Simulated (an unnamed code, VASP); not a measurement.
# Cu2O (Cuprite): VASP beside the unnamed code, part 2 of 3

Aim: how closely do two programs agree when they are given the same cell, functional and k mesh? The structure shown comes from an earlier run, which isn't shown and may have moved the atoms alone.

VASP 6.6.1 and the unnamed code.

So far: The structure; the unnamed code: elastic constants, PBEsol, pair 1.

## 3. VASP: elastic constants, PBEsol, pair 1

Level of this step: PBEsol, no spin polarisation; plane waves and PAW (Cu, O) (VASP).

The same cell, functional, mesh and smearing now go to VASP, with its own data sets.

Lines of VASP's logs that name or quote its potential files are left out.

File INCAR:

```
SYSTEM = Cu2O
PREC = Accurate
ENCUT = 600
EDIFF = 1E-08
NELM = 120
ISMEAR = 0
SIGMA = 0.02
LREAL = .FALSE.
ALGO = Normal
GGA = PS
NBANDS = 34
LASPH = .TRUE.
LORBIT = 11
LWAVE = .FALSE.
LCHARG = .FALSE.
ISIF = 3
IBRION = 6
NFREE = 2
POTIM = 0.015
NSW = 1
GGA_COMPAT = .FALSE.
EFERMI = MIDGAP
KPAR = 2
```

File POSCAR:

```
Cu2O
1.0
    4.2483944761      0.0000000000      0.0000000000
    0.0000000000      4.2483944761      0.0000000000
    0.0000000000      0.0000000000      4.2483944761
Cu O
4 2
Direct
    0.2500000000      0.2500000000      0.2500000000
    0.2500000000      0.7500000000      0.7500000000
    0.7500000000      0.7500000000      0.2500000000
    0.7500000000      0.2500000000      0.7500000000
    0.0000000000      0.0000000000      0.0000000000
    0.5000000000      0.5000000000      0.5000000000
```

File KPOINTS:

```
Automatic mesh
0
Gamma
2 2 2
0 0 0
```

The projector-augmented-wave data sets are Cu and O (PBE family, release 64).

Launch:

```sh
> mpirun -np 2 vasp_std
```

Numbers of over 12 decimals in the logs are rounded to 6 here.

The log of the run:

```text
[banner, memory and clock lines left out]
running    2 mpi-ranks, on    1 nodes
 distrk:  each k-point on    1 cores,    2 groups
 distr:  one band on    1 cores,    1 groups

 POSCAR found type information on POSCAR CuO
 POSCAR found :  2 types and       6 ions
|                                                                             |
|               ----> ADVICE to this user running VASP <----                  |
|                                                                             |
|     You enforced a specific xc type in the INCAR file but a different       |
|     [... a line on the potential file left out ...]
|     I HOPE YOU KNOW WHAT YOU ARE DOING!                                     |
|                                                                             |

 LDA part: xc-table for (Slater+PW92), standard interpolation
 POSCAR, INCAR and KPOINTS ok, starting setup
 FFT: planning ... GRIDC
 FFT: planning ... GRID_SOFT
 FFT: planning ... GRID
 WAVECAR not read
 entering main loop
       N       E                     dE             d eps       ncg     rms          rms(c)
DAV:   1     0.543030146513E+03    0.54303E+03   -0.27469E+04   272   0.290E+03
DAV:   2     0.602910172101E+02   -0.48274E+03   -0.46853E+03   274   0.494E+02
DAV:   3    -0.294611367605E+02   -0.89752E+02   -0.86561E+02   390   0.234E+02
DAV:   4    -0.356735144018E+02   -0.62124E+01   -0.61422E+01   430   0.639E+01
DAV:   5    -0.357505160577E+02   -0.77002E-01   -0.76667E-01   360   0.936E+00    0.198E+01
DAV:   6    -0.339563653611E+02    0.17942E+01   -0.86091E+01   332   0.161E+02    0.140E+01
DAV:   7    -0.295335865040E+02    0.44228E+01   -0.17688E+01   350   0.984E+01    0.319E+00
DAV:   8    -0.295897255752E+02   -0.56139E-01   -0.18470E+00   392   0.105E+01    0.150E+00
DAV:   9    -0.295662524680E+02    0.23473E-01   -0.12658E-01   354   0.485E+00    0.883E-01
DAV:  10    -0.295539393806E+02    0.12313E-01   -0.68523E-02   346   0.487E+00    0.254E-01
DAV:  11    -0.295530959451E+02    0.84344E-03   -0.80928E-03   382   0.114E+00    0.114E-01
DAV:  12    -0.295528232258E+02    0.27272E-03   -0.11282E-03   346   0.363E-01    0.394E-02
DAV:  13    -0.295528173264E+02    0.58993E-05   -0.30922E-04   356   0.166E-01    0.104E-02
DAV:  14    -0.295528174057E+02   -0.79281E-07   -0.16726E-05   414   0.667E-02    0.903E-03
DAV:  15    -0.295528162074E+02    0.11983E-05   -0.19722E-06   386   0.256E-02    0.371E-03
DAV:  16    -0.295528160798E+02    0.12758E-06   -0.16058E-06   414   0.119E-02    0.479E-04
DAV:  17    -0.295528160795E+02    0.28103E-09   -0.11136E-07   264   0.306E-03    0.403E-04
DAV:  18    -0.295528160955E+02   -0.15961E-07   -0.27163E-09   172   0.737E-04    0.299E-04
DAV:  19    -0.295528160904E+02    0.51114E-08   -0.22379E-09   146   0.840E-04
   1 F= -.29552816E+02 E0= -.29552816E+02  d E =-.120018E-76
[... from here on, the cycles between the ionic steps are left out ...]
   2 F= -.29550337E+02 E0= -.29550337E+02  d E =-.795583E-64
  10 F= -.29549129E+02 E0= -.29549129E+02  d E =-.575795E-74
  11 F= -.29549129E+02 E0= -.29549129E+02  d E =-.575859E-74
  12 F= -.29549129E+02 E0= -.29549129E+02  d E =-.576518E-74
  13 F= -.29549129E+02 E0= -.29549129E+02  d E =-.573633E-74
  14 F= -.29551809E+02 E0= -.29551809E+02  d E =-.125576E-76
  15 F= -.29551809E+02 E0= -.29551809E+02  d E =-.125648E-76
  16 F= -.29550946E+02 E0= -.29550946E+02  d E =-.121835E-76
 Finite differences progress:
  Degree of freedom:   8/  8
  Displacement:        1/  2
  Total:              15/ 16
 bond charge predicted
       N       E                     dE             d eps       ncg     rms          rms(c)
DAV:   1    -0.295393660381E+02    0.11580E-01   -0.39176E+00   408   0.940E+00    0.275E-01
DAV:   2    -0.295514771284E+02   -0.12111E-01   -0.12928E-01   586   0.322E+00    0.144E-01
DAV:   3    -0.295512340599E+02    0.24307E-03   -0.47302E-03   598   0.222E+00    0.145E-01
DAV:   4    -0.295509862511E+02    0.24781E-03   -0.10494E-03   564   0.964E-01    0.497E-02
DAV:   5    -0.295509432404E+02    0.43011E-04   -0.33237E-04   636   0.249E-01    0.190E-02
DAV:   6    -0.295509469104E+02   -0.36700E-05   -0.63081E-05   526   0.107E-01    0.113E-02
DAV:   7    -0.295509465883E+02    0.32208E-06   -0.35228E-06   522   0.276E-02    0.783E-03
DAV:   8    -0.295509462739E+02    0.31439E-06   -0.19401E-06   666   0.287E-02    0.167E-03
DAV:   9    -0.295509462589E+02    0.14987E-07   -0.49397E-07   604   0.106E-02    0.562E-04
DAV:  10    -0.295509462562E+02    0.27594E-08   -0.57369E-08   438   0.262E-03
  17 F= -.29550946E+02 E0= -.29550946E+02  d E =-.121815E-76
 Finite differences progress:
  Degree of freedom:   8/  8
  Displacement:        2/  2
  Total:              16/ 16
```

From OUTCAR (step 3):

```text
ion  position               nearest neighbor table
   1  0.250  0.250  0.250-   5 1.84   6 1.84
   2  0.250  0.750  0.750-   5 1.84   6 1.84
   3  0.750  0.750  0.250-   5 1.84   6 1.84
   4  0.750  0.250  0.750-   5 1.84   6 1.84
   5  0.000  0.000  0.000-   1 1.84   2 1.84   3 1.84   4 1.84
   6  0.500  0.500  0.500-   1 1.84   2 1.84   3 1.84   4 1.84

  LATTYP: Found a simple cubic cell.
 ALAT       =     4.2483944761

 Subroutine GETGRP returns: Found 48 space group operations
 (whereof 24 operations were pure point group operations)

The static configuration has the point symmetry T_d .
 The point group associated with its full space group is O_h .

 Found      4 irreducible k-points:

   k-points           NKPTS =      4   k-points in BZ     NKDIM =      4   number of bands    NBANDS=     34

   dimension x,y,z NGX =    36 NGY =   36 NGZ =   36
   dimension x,y,z NGXF=    72 NGYF=   72 NGZF=   72

   ENCUT  =  600.0 eV  44.10 Ry    6.64 a.u.   8.49  8.49  8.49*2*pi/ulx,y,z

   NELECT =      56.0000    total number of electrons

 k-points in reciprocal lattice and weights: Automatic mesh
   0.00000000  0.00000000  0.00000000       0.125
   0.50000000  0.00000000  0.00000000       0.375
   0.50000000  0.50000000  0.00000000       0.375
   0.50000000  0.50000000  0.50000000       0.125

 average (electrostatic) potential at core
       1 -65.7850       2 -65.7850       3 -65.7962       4 -65.7962       5 -71.7935
       6 -71.7932

 E-fermi :   5.0402

 k-point     1 :       0.0000    0.0000    0.0000
  band No.  band energies     occupation
    ...
     24       3.1517      2.00000
     25       3.1538      2.00000
     26       4.7774      2.00000
     27       4.7774      2.00000
     28       4.7782      2.00000
     29       5.3021      0.00000
     30       5.8510      0.00000
     31       5.8517      0.00000
     32      12.6746      0.00000
     33      12.6985      0.00000
    ...

 k-point     2 :       0.5000    0.0000    0.0000
  band No.  band energies     occupation
    ...
     24       3.0484      2.00000
     25       3.5619      2.00000
     26       3.5890      2.00000
     27       4.3659      2.00000
     28       4.3789      2.00000
     29       7.0171      0.00000
     30       7.0530      0.00000
     31       8.8856      0.00000
     32       8.8866      0.00000
     33      12.1144      0.00000
    ...

 k-point     3 :       0.5000    0.5000    0.0000
  band No.  band energies     occupation
    ...
     24       3.2681      2.00000
     25       3.5604      2.00000
     26       3.5608      2.00000
     27       4.1038      2.00000
     28       4.1041      2.00000
     29       6.6018      0.00000
     30       6.6020      0.00000
     31       8.6144      0.00000
     32       8.6149      0.00000
     33      11.4836      0.00000
    ...

  Total        0.3343025      0.3417913      0.3417913      0.0000000     -0.2365301     -0.0000000
  in kB        6.9851487      7.1416265      7.1416265      0.0000000     -4.9422256     -0.0000000
  external PRESSURE =       7.0894673 kB  Pullay stress =       0.0000000 kB

  energy-cutoff  :      600.00
  volume of cell :       76.68
      direct lattice vectors                 reciprocal lattice vectors
     4.248394476  0.000000000  0.000000000     0.235383038  0.000000000  0.000000000
     0.000000000  4.248394476  0.000000000     0.000000000  0.235383038  0.000000000
     0.000000000  0.000000000  4.248394476     0.000000000  0.000000000  0.235383038

 POSITION                                       TOTAL-FORCE (eV/Angst)
 -----------------------------------------------------------------------------------
[...]
--------------------------------------------------------------------------------

 Eigenvectors and eigenvalues of the dynamical matrix
 ----------------------------------------------------

   1 f  =   18.580666 THz   116.745770 2PiTHz  619.784319 cm-1    76.843427 meV
             X         Y         Z           dx          dy          dz
      1.062099  1.062099  1.062099     0.030495    0.050336    0.038441
      1.062099  3.186296  3.186296    -0.201043    0.204993    0.193098
      3.186296  3.186296  1.062099     0.030495    0.050336   -0.038441
      3.186296  1.062099  3.186296    -0.201043    0.204993   -0.193098
      0.000000  0.000000  0.000000     0.340287   -0.509447   -0.000000
      2.124197  2.124197  2.124197     0.340287   -0.509447   -0.000000

   2 f  =   18.580666 THz   116.745770 2PiTHz  619.784319 cm-1    76.843427 meV
             X         Y         Z           dx          dy          dz
      1.062099  1.062099  1.062099    -0.139220   -0.139220   -0.153525
      1.062099  3.186296  3.186296     0.139220   -0.139220   -0.153525
      3.186296  3.186296  1.062099     0.139220    0.139220   -0.153525
      3.186296  1.062099  3.186296    -0.139220    0.139220   -0.153525
      0.000000  0.000000  0.000000     0.000000   -0.000000    0.612643
      2.124197  2.124197  2.124197     0.000000   -0.000000    0.612643

   3 f  =   18.580666 THz   116.745770 2PiTHz  619.784319 cm-1    76.843427 meV
             X         Y         Z           dx          dy          dz
      1.062099  1.062099  1.062099    -0.204993   -0.201043   -0.193098
      1.062099  3.186296  3.186296    -0.050336    0.030495    0.038441
      3.186296  3.186296  1.062099    -0.204993   -0.201043    0.193098
      3.186296  1.062099  3.186296    -0.050336    0.030495   -0.038441
      0.000000  0.000000  0.000000     0.509447    0.340287    0.000000
      2.124197  2.124197  2.124197     0.509447    0.340287   -0.000000

   4 f  =   15.694203 THz    98.609584 2PiTHz  523.502251 cm-1    64.905978 meV
             X         Y         Z           dx          dy          dz
      1.062099  1.062099  1.062099    -0.000000   -0.000000    0.000000
      1.062099  3.186296  3.186296     0.000000   -0.000000   -0.000000
      3.186296  3.186296  1.062099    -0.000000   -0.000000    0.000000
      3.186296  1.062099  3.186296     0.000000   -0.000000    0.000000
      0.000000  0.000000  0.000000    -0.404857   -0.577659    0.048997
      2.124197  2.124197  2.124197     0.404857    0.577659   -0.048997

   5 f  =   15.694203 THz    98.609584 2PiTHz  523.502251 cm-1    64.905978 meV
             X         Y         Z           dx          dy          dz
      1.062099  1.062099  1.062099    -0.000000   -0.000000   -0.000000
      1.062099  3.186296  3.186296     0.000000   -0.000000   -0.000000
      3.186296  3.186296  1.062099     0.000000    0.000000   -0.000000
      3.186296  1.062099  3.186296     0.000000   -0.000000   -0.000000
      0.000000  0.000000  0.000000     0.170992   -0.176088   -0.663140
      2.124197  2.124197  2.124197    -0.170992    0.176088    0.663140

   6 f  =   15.694203 THz    98.609584 2PiTHz  523.502251 cm-1    64.905978 meV
             X         Y         Z           dx          dy          dz
      1.062099  1.062099  1.062099     0.000000    0.000000    0.000000
      1.062099  3.186296  3.186296     0.000000   -0.000000   -0.000000
      3.186296  3.186296  1.062099     0.000000    0.000000   -0.000000
      3.186296  1.062099  3.186296     0.000000   -0.000000    0.000000
      0.000000  0.000000  0.000000     0.553943   -0.367835    0.240509
      2.124197  2.124197  2.124197    -0.553943    0.367835   -0.240509

   7 f  =   10.591869 THz    66.550679 2PiTHz  353.306735 cm-1    43.804433 meV
             X         Y         Z           dx          dy          dz
      1.062099  1.062099  1.062099     0.288675    0.288675    0.288675
      1.062099  3.186296  3.186296     0.288675   -0.288675   -0.288675
      3.186296  3.186296  1.062099    -0.288675   -0.288675    0.288675
      3.186296  1.062099  3.186296    -0.288675    0.288675   -0.288675
      0.000000  0.000000  0.000000     0.000000   -0.000000    0.000000
      2.124197  2.124197  2.124197    -0.000000   -0.000000    0.000000

   8 f  =    3.471328 THz    21.810995 2PiTHz  115.791027 cm-1    14.356251 meV
             X         Y         Z           dx          dy          dz
      1.062099  1.062099  1.062099     0.010448   -0.313518   -0.370912
      1.062099  3.186296  3.186296     0.115776    0.328600    0.271207
      3.186296  3.186296  1.062099     0.015147   -0.308819    0.371835
      3.186296  1.062099  3.186296     0.111077    0.333299   -0.270283
      0.000000  0.000000  0.000000    -0.260205   -0.040778   -0.001904
      2.124197  2.124197  2.124197    -0.260205   -0.040778   -0.001904

   9 f  =    3.471328 THz    21.810995 2PiTHz  115.791027 cm-1    14.356251 meV
             X         Y         Z           dx          dy          dz
      1.062099  1.062099  1.062099    -0.331401    0.112990   -0.270661
      1.062099  3.186296  3.186296     0.311618    0.012352   -0.371299
      3.186296  3.186296  1.062099    -0.330516    0.113875    0.270835
      3.186296  1.062099  3.186296     0.310733    0.013237    0.371473
      0.000000  0.000000  0.000000     0.040781   -0.260212   -0.000359
      2.124197  2.124197  2.124197     0.040781   -0.260212   -0.000359

  10 f  =    3.471328 THz    21.810995 2PiTHz  115.791027 cm-1    14.356251 meV
             X         Y         Z           dx          dy          dz
      1.062099  1.062099  1.062099     0.324619    0.322882   -0.066936
      1.062099  3.186296  3.186296    -0.323734    0.327388   -0.062431
      3.186296  3.186296  1.062099    -0.325336   -0.327073   -0.060829
      3.186296  1.062099  3.186296     0.326221   -0.322567   -0.065334
      0.000000  0.000000  0.000000    -0.001826   -0.000649    0.263381
      2.124197  2.124197  2.124197    -0.001826   -0.000649    0.263381

  11 f  =    2.354950 THz    14.796585 2PiTHz   78.552665 cm-1     9.739285 meV
             X         Y         Z           dx          dy          dz
      1.062099  1.062099  1.062099    -0.151018   -0.252965    0.403983
      1.062099  3.186296  3.186296    -0.151018    0.252965   -0.403983
      3.186296  3.186296  1.062099     0.151018    0.252965    0.403983
      3.186296  1.062099  3.186296     0.151018   -0.252965   -0.403983
      0.000000  0.000000  0.000000    -0.000000    0.000000    0.000000
      2.124197  2.124197  2.124197    -0.000000    0.000000    0.000000

  12 f  =    2.354950 THz    14.796585 2PiTHz   78.552665 cm-1     9.739285 meV
             X         Y         Z           dx          dy          dz
      1.062099  1.062099  1.062099    -0.379289    0.320430    0.058859
      1.062099  3.186296  3.186296    -0.379289   -0.320430   -0.058859
      3.186296  3.186296  1.062099     0.379289   -0.320430    0.058859
      3.186296  1.062099  3.186296     0.379289    0.320430   -0.058859
      0.000000  0.000000  0.000000     0.000000   -0.000000   -0.000000
      2.124197  2.124197  2.124197     0.000000   -0.000000   -0.000000

  13 f  =    0.787815 THz     4.949987 2PiTHz   26.278678 cm-1     3.258139 meV
             X         Y         Z           dx          dy          dz
      1.062099  1.062099  1.062099    -0.125256    0.280546   -0.155290
      1.062099  3.186296  3.186296     0.125256   -0.347644    0.472900
      3.186296  3.186296  1.062099    -0.192354    0.347644    0.155290
      3.186296  1.062099  3.186296     0.192354   -0.280546   -0.472900
      0.000000  0.000000  0.000000     0.000000   -0.000000    0.000000
      2.124197  2.124197  2.124197     0.000000   -0.000000    0.000000
    [... 43 further lines ...]
      0.000000  0.000000  0.000000     0.225248   -0.067395   -0.004080
      2.124197  2.124197  2.124197     0.225248   -0.067395   -0.004080

 ELASTIC MODULI CONTR FROM IONIC RELAXATION (kBar)
 Direction    XX          YY          ZZ          XY          YZ          ZX
 --------------------------------------------------------------------------------
 XX          -0.0000      0.0000      0.0000      0.0000     -0.0000     -0.0000
 YY           0.0000     -0.0000      0.0000      0.0000     -0.0000     -0.0000
 ZZ           0.0000      0.0000     -0.0000     -0.0000      0.0000      0.0000
 XY           0.0000     -0.0000     -0.0000   -644.2221      0.0000     -0.0000
 YZ          -0.0000     -0.0000      0.0000      0.0000   -644.2221     -0.0000
 ZX          -0.0000     -0.0000      0.0000     -0.0000     -0.0000   -644.2221
 --------------------------------------------------------------------------------

 TOTAL ELASTIC MODULI (kBar)
 Direction    XX          YY          ZZ          XY          YZ          ZX
 --------------------------------------------------------------------------------
 XX        1410.6315   1225.5642   1225.5642      0.0000     -0.0000     -0.0000
 YY        1225.5642   1410.6315   1225.5642      0.0000     -0.0000     -0.0000
 ZZ        1225.5642   1225.5642   1410.6315     -0.0000      0.0000      0.0000
 XY           0.0000     -0.0000     -0.0000     41.3411      0.0000     -0.0000
 YZ          -0.0000     -0.0000      0.0000      0.0000     41.3411     -0.0000
 ZX          -0.0000     -0.0000      0.0000     -0.0000     -0.0000     41.3411
 --------------------------------------------------------------------------------

 total charge
# of ion       s       p       d       tot
------------------------------------------
    1        0.441   0.327   9.229   9.997
    2        0.441   0.327   9.229   9.997
    3        0.441   0.327   9.229   9.997
    4        0.441   0.327   9.229   9.997
    5        1.531   3.486   0.000   5.017
    6        1.531   3.486   0.000   5.017
--------------------------------------------------
tot          4.824   8.280  36.916  50.020

[... 3 further parts left out ...]
```

Levels, forces or a CONTCAR printed for this step are those of its last displaced cell, not of the structure at rest.

## 4. Comparison

Known differences besides the potentials themselves: the data sets hold 88 valence electrons in the unnamed code (on its default PAW (the set named soft_2) files) and 56 in VASP; the cutoff is 420 eV in the unnamed code and 600 eV in VASP; the unnamed code makes its cores anew for this functional, VASP keeps those of its PBE data sets; VASP takes each elastic constant from one size of strain, the unnamed code from those that its log lists. Total energies have different zeros and are not compared.

Both answers:

```
 quantity  unnamed  VASP  difference
C11 (GPa)   142.5  141.1     +1.02 %
C22 (GPa)   142.5  141.1     +1.02 %
C33 (GPa)   142.5  141.1     +1.02 %
C12 (GPa)   121.1  122.6     -1.22 %
C13 (GPa)   121.1  122.6     -1.22 %
C23 (GPa)   121.1  122.6     -1.22 %
C44 (GPa)     5.0    4.1    +21.73 %
C55 (GPa)     5.0    4.1    +21.73 %
C66 (GPa)     5.0    4.1    +21.73 %
```

(Continued in part 3 of 3.)

[Lines on the potential files, build, host, timing and source positions are cut from VASP's logs without a mark.]

[Logs are printed without paths, hosts, clocks, repeated set-up lines and the standing remarks that a program may print on its own settings, such as how far it seeks lower states.]

[Hosts, paths, dates, database ids (printed as entryN), source tags and the programs' standing remarks are cut or masked in the printed files.]

[VASP runs that did not converge can be left out without a line of their own.]
